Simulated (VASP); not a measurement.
# CdSi15C16 (a cell with a defect) in VASP: a series of runs, part 3 of 3

VASP 6.6.1.

## 4. Electric field gradients, PBE, collinear spin

INCAR

```
SYSTEM = CdSi15C16
ALGO     = Normal         ! electronic algorithm
EDIFF    = 1E-8           ! SCF threshold, eV
ENCUT    = 520            ! plane-wave cutoff, eV
GGA      = PE             ! functional
GGA_COMPAT= .FALSE.      
ISIF     = 2              ! what is computed and relaxed
ISMEAR   = 0              ! smearing method
ISPIN    = 2              ! spin polarisation
LASPH    = .TRUE.         ! aspherical terms in the spheres
LCHARG   = .FALSE.        ! write CHGCAR
LEFG     = .TRUE.       
LORBIT   = 11             ! projections on sites
LREAL    = .FALSE.        ! projectors in reciprocal space
LWAVE    = .FALSE.        ! write WAVECAR
MAGMOM   = 0 0 0 0 0 0 0.01 0 0 0 0 0.02 0 0.01 0 0.07 0.01 0.27 0.15 0.05 0.02 0.02 0.06 0.07 0.02 0.03 0.01 0.02 0.15 0.03 0.19 0.08 ! initial moments
NBANDS   = 94             ! bands
NELECT   = 134.0        
NELM     = 200            ! most SCF steps
NUPDOWN  = 2.0            ! fixed moment
PREC     = Accurate       ! precision mode
SIGMA    = 0.01           ! smearing width, eV
```

KPOINTS

```
Automatic mesh
0
Gamma
  1 1 1
  0.25 0.25 0.25
```

POSCAR

```
CdSi15C16
1.0
    6.1879230256      0.0000000581      0.0000000000
   -3.0939615631      5.3588985078      0.0000000000
    0.0000000000      0.0000000000     10.1287833594
Si Cd C
15 1 16
Direct
    0.3338561082      0.1619475107      0.9377430714
    0.0027358077     -0.0020145100      0.6940019830
   -0.0037851728     -0.0030020270      0.1832117356
    0.3337884288      0.6660681938      0.9376913927
    0.1784945396      0.8460581181      0.4331163744
   -0.0009676743      0.4985394856      0.6959828044
   -0.0030853249      0.5071921723      0.1839191266
    0.8326296315      0.1637347847      0.9373807065
    0.6562136867      0.3233023949      0.4332148538
    0.5015932553     -0.0017655934      0.6885311198
    0.5004777559      0.0007801837      0.1852222845
    0.8327885316      0.6651105598      0.9409558917
    0.6707744303      0.8334727546      0.4376210239
    0.4976683322      0.4942724700      0.6944522067
    0.5062513396      0.5061492263      0.1848349494
    0.1636594314      0.3365109303      0.4353983907
    0.3356505442      0.1614461154      0.7515427798
    0.1658917223      0.3383963598      0.2246140764
   -0.0175841839     -0.0396253559      0.5114942505
   -0.0006586131     -0.0025127908     -0.0022875961
    0.3347600076      0.6642654853      0.7496309348
    0.1673026008      0.8388138491      0.2482405579
   -0.0304221342      0.5327745964      0.5124537690
   -0.0010121342      0.4991527848     -0.0027013088
    0.8346006431      0.1629671436      0.7494812437
    0.6651351975      0.3352346496      0.2482651689
    0.5037974862     -0.0016508244      0.5017604245
    0.5005159976     -0.0023284497      0.0000268190
    0.8318404990      0.6627573958      0.7538611537
    0.6668195197      0.8362066144      0.2494165094
    0.5413657671      0.5201029309      0.5115136342
    0.4989039736      0.4976428413     -0.0025983318
```

Potentials or basis: VASP PAW PBE potentials, release 64 (Si, Cd, C).

Launch:

```bash
cat potpaw_PBE.64/Si/POTCAR potpaw_PBE.64/Cd/POTCAR potpaw_PBE.64/C/POTCAR > POTCAR
mpirun -np 1 vasp_std > vasp.out
```

OUTCAR:

```text
SYSTEM = CdSi15C16
   EDIFF = 1E-8
   ENCUT = 520
   GGA = PE
   ISIF = 2
   ISMEAR = 0
   ISPIN = 2
   LASPH = .TRUE.
   LORBIT = 11
   LREAL = .FALSE.
   NELECT = 134.0
   NELM = 200
   NUPDOWN = 2.0
   PREC = Accurate

 ion  position               nearest neighbor table
   1  0.334  0.162  0.938-  28 1.88  17 1.89  20 1.89  32 1.90   2 3.04  14 3.04  11 3.06   4 3.07
                             3 3.08   8 3.08  10 3.09  12 3.09  12 3.10   8 3.11  15 3.11   4 3.12
   2  0.003  0.998  0.694-  19 1.86  25 1.87  17 1.88  29 1.90   1 3.04   8 3.05  14 3.07  12 3.07
                             6 3.08  10 3.09  10 3.10   6 3.11  14 3.12  13 3.15  16 3.19
   3  0.996  0.997  0.183-  18 1.88  20 1.88  22 1.88  30 1.89  12 3.03   7 3.03  15 3.03   8 3.06
                             1 3.08  11 3.08   5 3.10  11 3.11  13 3.11  16 3.14
   4  0.334  0.666  0.938-  28 1.89  32 1.89  24 1.89  21 1.90   6 3.04  14 3.05   1 3.07  15 3.07
                             7 3.08  11 3.08   8 3.08  10 3.09  12 3.09  12 3.10   8 3.10   1 3.12
   5  0.178  0.846  0.433-  19 1.86  22 1.87  27 1.88  23 1.89   9 2.95  11 3.05  16 3.08  13 3.09
                             3 3.10  13 3.10  16 3.11   7 3.11  10 3.11
   6  0.999  0.499  0.696-  29 1.87  25 1.88  21 1.88  23 1.89   8 3.03   4 3.04  12 3.06   2 3.08
                            10 3.09  14 3.09  14 3.10  10 3.10   2 3.11  16 3.17
   7  0.997  0.507  0.184-  18 1.86  24 1.89  22 1.89  26 1.89  12 3.01  15 3.03   3 3.03   4 3.08
                            11 3.09   8 3.10  11 3.10   5 3.11   9 3.12  16 3.12
   8  0.833  0.164  0.937-  20 1.89  28 1.89  24 1.90  25 1.90   6 3.03   2 3.05   3 3.06  11 3.08
                             1 3.08  10 3.08   4 3.08  12 3.09  12 3.10   7 3.10   4 3.10   1 3.11
   9  0.656  0.323  0.433-  31 1.87  26 1.87  27 1.88  23 1.89   5 2.95  11 3.05  13 3.08  15 3.09
                            16 3.09  16 3.10  13 3.11   7 3.12  10 3.12
  10  0.502  0.998  0.689-  17 1.88  25 1.89  27 1.89  21 1.89   8 3.08  14 3.08   1 3.09   2 3.09
                             6 3.09   4 3.09   6 3.10   2 3.10  14 3.11  13 3.11   5 3.11   9 3.12
  11  0.500  0.001  0.185-  28 1.88  30 1.89  22 1.90  26 1.90   5 3.05   9 3.05   1 3.06   8 3.08
                            15 3.08   3 3.08   4 3.08   7 3.09   7 3.10   3 3.11  15 3.11  13 3.13
  12  0.833  0.665  0.941-  24 1.87  20 1.87  32 1.88  29 1.90   7 3.01  15 3.03   3 3.03   6 3.06
                             2 3.07  14 3.08   8 3.09   1 3.09   4 3.09   4 3.10   1 3.10   8 3.10
  13  0.671  0.833  0.438-  19 1.84  31 1.85  27 1.89  30 1.91   9 3.08  16 3.08   5 3.09  15 3.10
                             5 3.10  16 3.11  10 3.11   3 3.11   9 3.11  11 3.13   2 3.15
  14  0.498  0.494  0.694-  31 1.87  21 1.87  17 1.88  29 1.89   1 3.04   4 3.05   2 3.07  12 3.08
                            10 3.08   6 3.09   6 3.10  10 3.11   2 3.12  16 3.18
  15  0.506  0.506  0.185-  18 1.87  26 1.88  30 1.89  32 1.90  12 3.03   7 3.03   3 3.03   4 3.07
                            11 3.08   9 3.09  13 3.10   1 3.11  11 3.11  16 3.13
  16  0.164  0.337  0.435-  18 2.14  19 2.16  31 2.17  23 2.23   5 3.08  13 3.08   9 3.09   9 3.10
                            13 3.11   5 3.11   7 3.12  15 3.13   3 3.14   6 3.17  14 3.18   2 3.19
  17  0.336  0.161  0.752-  14 1.88  10 1.88   2 1.88   1 1.89
  18  0.166  0.338  0.225-   7 1.86  15 1.87   3 1.88  16 2.14
  19  0.982  0.960  0.511-  13 1.84   2 1.86   5 1.86  16 2.16
  20  0.999  0.997  0.998-  12 1.87   3 1.88   8 1.89   1 1.89
  21  0.335  0.664  0.750-  14 1.87   6 1.88  10 1.89   4 1.90
  22  0.167  0.839  0.248-   5 1.87   3 1.88   7 1.89  11 1.90
[... 8 lines left out ...]
  31  0.541  0.520  0.512-  13 1.85   9 1.87  14 1.87  16 2.17
  32  0.499  0.498  0.997-  12 1.88   4 1.89   1 1.90  15 1.90

  LATTYP: Found a hexagonal cell.
 ALAT       =     6.1879230256
 C/A-ratio  =     1.6368631797

  Lattice vectors:

 A1 = (   6.1879230256,   0.0000000581,   0.0000000000)
 A2 = (  -3.0939615631,   5.3588985078,   0.0000000000)
 A3 = (   0.0000000000,   0.0000000000,  10.1287833594)

[... 1234 lines left out ...]
  in kB      -58.9333576    -63.7912467    -23.5900949     -1.4919719     -0.8933270      1.7991441
  external PRESSURE =     -48.7715664 kB  Pullay stress =       0.0000000 kB

 VOLUME and BASIS-vectors are now :
 -----------------------------------------------------------------------------
  energy-cutoff  :      520.00
  volume of cell :      335.88
      direct lattice vectors                 reciprocal lattice vectors
     6.187923026  0.000000058  0.000000000     0.161605112  0.093302757  0.000000000
    -3.093961563  5.358898508  0.000000000    -0.000000002  0.186605511  0.000000000
     0.000000000  0.000000000 10.128783359     0.000000000  0.000000000  0.098728541

 POSITION                                       TOTAL-FORCE (eV/Angst)
 -----------------------------------------------------------------------------------
      1.56482      0.86786      9.49820        -0.003397      0.153619      0.104418
     -3.07080      5.34810      7.02940        -0.004992     -0.068819      0.183406
      3.07983      5.34281      1.85571        -0.010966      0.049816      0.150189
      0.00467      3.56939      9.49767         0.007899      0.004673     -0.120569
     -1.51316      4.53394      4.38694        -0.071587     -0.559775      0.306475
      4.63947      2.67162      7.04946         0.183046     -0.044327     -0.282364
[... 24 lines left out ...]
      1.74075      2.78718      5.18101         0.291784     -0.320236      0.090862
      1.54749      2.66682     10.10247         0.095408      0.008184      0.106925
 -----------------------------------------------------------------------------------
    total drift:                                0.000008      0.000117     -0.003976

  FREE ENERGIE OF THE ION-ELECTRON SYSTEM (eV)
  ---------------------------------------------------
  free  energy   TOTEN  =      -250.4082197968 eV

  energy  without entropy=     -250.4082197968  energy(sigma->0) =     -250.40821980

 Electric field gradients (V/A^2)
---------------------------------------------------------------------
 ion       V_xx      V_yy      V_zz      V_xy      V_xz      V_yz
---------------------------------------------------------------------
   1       0.708     4.281    -4.988     2.053    -1.273     1.052
   2      -6.153     2.524     3.629     0.373    -0.188   -11.208
   3       1.112     1.044    -2.156    -0.272     0.642     5.967
   4       1.366    -0.200    -1.166     0.995    -0.268    -1.450
   5      -2.092    19.746   -17.654    -8.458     1.768    -2.081
   6      -6.962    -6.562    13.524     0.316    -8.469     5.397
[... 24 lines left out ...]
  31      30.200    -8.621   -21.579    22.262    15.196     8.173
  32      -0.249    -0.232     0.482     0.412    -1.501    -0.454
---------------------------------------------------------------------

 Electric field gradients after diagonalization (V/A^2)
 (convention: |V_zz| > |V_xx| > |V_yy|)
----------------------------------------------------------------------
 ion       V_xx      V_yy      V_zz     asymmetry (V_yy - V_xx)/ V_zz
----------------------------------------------------------------------
   1       5.234     0.254    -5.489       0.907
   2      -8.155    -6.150    14.305       0.140
   3       5.629     1.162    -6.791       0.658
   4       2.124     0.128    -2.251       0.887
   5     -17.891    -4.907    22.798       0.569
   6     -11.211    -6.391    17.601       0.274
[... 24 lines left out ...]
  31     -26.210   -18.582    44.792       0.170
  32      -1.430    -0.411     1.841       0.554
----------------------------------------------------------------------

           NMR quadrupolar parameters

 Cq : quadrupolar parameter    Cq=e*Q*V_zz/h
 eta: asymmetry parameters     (V_yy - V_xx)/ V_zz
 Q  : nuclear electric quadrupole moment in mb (millibarn)
----------------------------------------------------------------------
 ion       Cq(MHz)       eta       Q (mb)
----------------------------------------------------------------------
   1      -0.013       0.907       1.000
   2       0.035       0.140       1.000
   3      -0.016       0.658       1.000
   4      -0.005       0.887       1.000
   5       0.055       0.569       1.000
   6       0.043       0.274       1.000
[... 24 lines left out ...]
  31       0.108       0.170       1.000
  32       0.004       0.554       1.000
----------------------------------------------------------------------

 total charge

# of ion       s       p       d       tot
------------------------------------------
    1        0.711   0.946   0.000   1.657
    2        0.717   0.955   0.000   1.672
    3        0.716   0.949   0.000   1.665
    4        0.712   0.943   0.000   1.654
    5        0.712   0.963   0.000   1.675
    6        0.717   0.951   0.000   1.669
[... 24 lines left out ...]
   31        0.891   1.574   0.000   2.465
   32        0.856   1.650   0.000   2.506
--------------------------------------------------
tot         25.075  40.872   9.511  75.458

 magnetization (x)

# of ion       s       p       d       tot
------------------------------------------
    1       -0.001   0.000   0.000  -0.001
    2       -0.001   0.004   0.000   0.003
    3       -0.002   0.004   0.000   0.002
    4       -0.001   0.001   0.000  -0.000
    5       -0.001   0.001   0.000   0.000
    6       -0.001   0.003   0.000   0.003
[... 24 lines left out ...]
   31        0.007   0.113   0.000   0.119
   32        0.003   0.057   0.000   0.060
--------------------------------------------------
tot          0.033   1.090   0.043   1.167
```

It took 8.2 min on 1 thread of Intel Xeon Platinum 8559C (Emerald Rapids), shared host; peak memory 0.71 GiB.

What came out:

```yaml
Free_energy: -250.4082 eV
Largest_force: 0.912 eV/Å
Net_moment: 2.00 μB per cell
Site_moments: Si -0.00, +0.00, +0.03 (each value once); Cd +0.13; C +0.01, +0.23, +0.12, +0.05, +0.02, +0.09, +0.06, +0.13 (each value once) μB
Largest_electric_field_gradient_by_atom: Si -5.5, +14.3, -6.8, -2.3, +22.8, +17.6, -8.5, +3.0, +22.9, -2.8, -11.0, +12.7, -13.2, +15.5, +8.5; Cd -60.7; C -4.3, +28.1, +44.1, -1.6, -3.4, +1.5, +55.0, -0.8, -3.5, +1.4, -7.1, -6.0, +5.1, -0.9, +44.8, +1.8 V/Å²
Valence_electrons_inside_the_program's_atomic_spheres: Si 1.66, 1.67, 1.65, 1.68 (each value once); Cd 10.50; C 2.53, 2.47, 2.48, 2.52, 2.51, 2.41, 2.50, 2.46 (each value once)
```

Forces on the atoms (eV/Å):
```
Si  -0.003  0.154  0.104
Si  -0.005 -0.069  0.183
Si  -0.011  0.050  0.150
Si   0.008  0.005 -0.121
Si  -0.072 -0.560  0.306
Si   0.183 -0.044 -0.282
Si  -0.149 -0.003  0.042
Si  -0.115  0.062 -0.069
Si   0.382  0.425  0.312
Si   0.135 -0.165 -0.040
Si  -0.041  0.105  0.000
Si  -0.128 -0.052  0.003
Si  -0.687  0.234 -0.554
Si   0.084  0.087  0.050
Si  -0.022 -0.014 -0.192
Cd  -0.297  0.234  0.066
C   -0.197  0.085 -0.153
C    0.100 -0.174 -0.100
C    0.398 -0.108  0.086
C    0.036  0.026 -0.079
C   -0.204  0.111  0.114
C    0.104 -0.102 -0.102
C    0.182 -0.153 -0.185
C    0.051 -0.035  0.017
C   -0.170  0.113  0.131
C    0.106 -0.104 -0.089
C   -0.096  0.032  0.013
C    0.018  0.026  0.015
C   -0.142  0.225  0.001
C    0.166 -0.078  0.172
C    0.292 -0.320  0.091
C    0.095  0.008  0.107
```

Electric field gradients, principal values (V/Å²):
```tsv
atom	least	middle	greatest (by size)
1 Si	0.254	5.234	-5.489
2 Si	-6.150	-8.155	14.305
3 Si	1.162	5.629	-6.791
4 Si	0.128	2.124	-2.251
5 Si	-4.907	-17.891	22.798
6 Si	-6.391	-11.211	17.601
7 Si	3.337	5.145	-8.482
8 Si	-0.136	-2.854	2.991
9 Si	-5.187	-17.737	22.923
10 Si	0.806	1.976	-2.782
11 Si	3.230	7.808	-11.038
12 Si	-5.631	-7.040	12.670
13 Si	5.819	7.393	-13.212
14 Si	-7.456	-7.997	15.453
15 Si	-1.282	-7.179	8.461
16 Cd	16.951	43.733	-60.683
17 C	1.642	2.626	-4.267
18 C	-13.513	-14.583	28.096
19 C	-18.103	-25.987	44.090
20 C	0.537	1.097	-1.634
21 C	1.127	2.265	-3.392
22 C	-0.015	-1.479	1.494
23 C	-23.247	-31.729	54.976
24 C	0.086	0.738	-0.824
25 C	0.927	2.539	-3.466
26 C	-0.105	-1.273	1.378
27 C	2.485	4.613	-7.098
28 C	2.540	3.438	-5.978
29 C	-2.264	-2.832	5.095
30 C	0.278	0.668	-0.946
31 C	-18.582	-26.210	44.792
32 C	-0.411	-1.430	1.841
```

Caveat: the k points lie up to 1.17 Å⁻¹ apart; the cell carries a net charge on a neutralising background, which shifts energy and pressure; the cell is charged against a uniform background, so pressure and absolute levels hang on convention; without QUAD_EFG the Cq values of the log hold for a quadrupole moment of 1 mb, not for the nuclei; the total moment is fixed, so each spin has its own Fermi level.
